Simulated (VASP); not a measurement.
# ZnSe: G0W0, by functional

ZnSe, F-43m (no. 216), 2 atoms in the cell.

| Functional | Quasiparticle gap on the mesh (eV) | Gap of the starting point on the mesh (eV) | Quasiparticle gap at the zone centre (eV) | Starting gap at the zone centre (eV) | Gap correction (eV) | Time (s) |
|---|---|---|---|---|---|---|
| LDA | 2.27 | 1.04 | 2.27 | 1.04 | 1.23 | 38 |
| PBE | 2.40 | 1.27 | 2.40 | 1.27 | 1.12 | 39 |
| PBEsol | 2.34 | 1.15 | 2.34 | 1.15 | 1.19 | 37 |
| HSE06 | 2.99 | 2.43 | 2.99 | 2.43 | 0.56 | 187 |
| PBE0 | 3.23 | 3.12 | 3.23 | 3.12 | 0.12 | 160 |
| RPBE | 2.49 | 1.44 | 2.49 | 1.44 | 1.05 | 39 |

Limits: the dielectric constant isn't converged on this mesh.

## Input of the first row

INCAR.step1:
```
ALGO = Normal
EDIFF = 1E-8
ENCUT = 300
GGA = CA
ISMEAR = 0
KPAR = 4
LASPH = T
LCHARG = F
LREAL = F
LWAVE = T
NELM = 150
PREC = Accurate
SIGMA = 0.05
```

INCAR.step2, as INCAR.step1 but for:
```
- ALGO = Normal
- NELM = 150
+ ALGO = Exact
+ ISTART = 1
+ LOPTICS = T
+ NBANDS = 216
+ NELM = 1
```

INCAR.step3:
```
ALGO = EVGW0
ENCUT = 300
ENCUTGW = 160
GGA = CA
ISMEAR = 0
ISTART = 1
KPAR = 4
LASPH = T
LCHARG = F
LREAL = F
LWAVE = F
NBANDS = 216
NBANDSGW = 13
NELMGW = 1
NOMEGA = 48
PREC = Accurate
PRECFOCK = Fast
SIGMA = 0.05
```

KPOINTS:
```
k-points
0
Gamma
  4 4 4
```

POSCAR:
```
ZnSe
1.0
    0.0000000000      2.8338000000      2.8338000000
    2.8338000000      0.0000000000      2.8338000000
    2.8338000000      2.8338000000      0.0000000000
Se Zn
1 1
Direct
    0.7500000000      0.7500000000      0.7500000000
    0.0000000000      0.0000000000      0.0000000000
```

Commands (each step's output is kept before the next begins):
```
cat potpaw_LDA.64/Se_GW/POTCAR potpaw_LDA.64/Zn_GW/POTCAR > POTCAR
cp INCAR.step1 INCAR
mpirun -np 4 vasp_std > vasp.out
cp INCAR.step2 INCAR
mpirun -np 4 vasp_std > vasp.out
cp INCAR.step3 INCAR
mpirun -np 4 vasp_std > vasp.out
```

Changes of the last row against the first:
```
(all steps)
- GGA = CA
+ GGA = RP
- cat potpaw_LDA.64/Se_GW/POTCAR potpaw_LDA.64/Zn_GW/POTCAR > POTCAR
+ cat potpaw_PBE.64/Se_GW/POTCAR potpaw_PBE.64/Zn_GW/POTCAR > POTCAR
```

VASP 6.6.1 took 38 s on 4 cores (Intel Xeon Platinum 8124M @ 3.00GHz (Skylake/Cascade Lake)), a shared host.
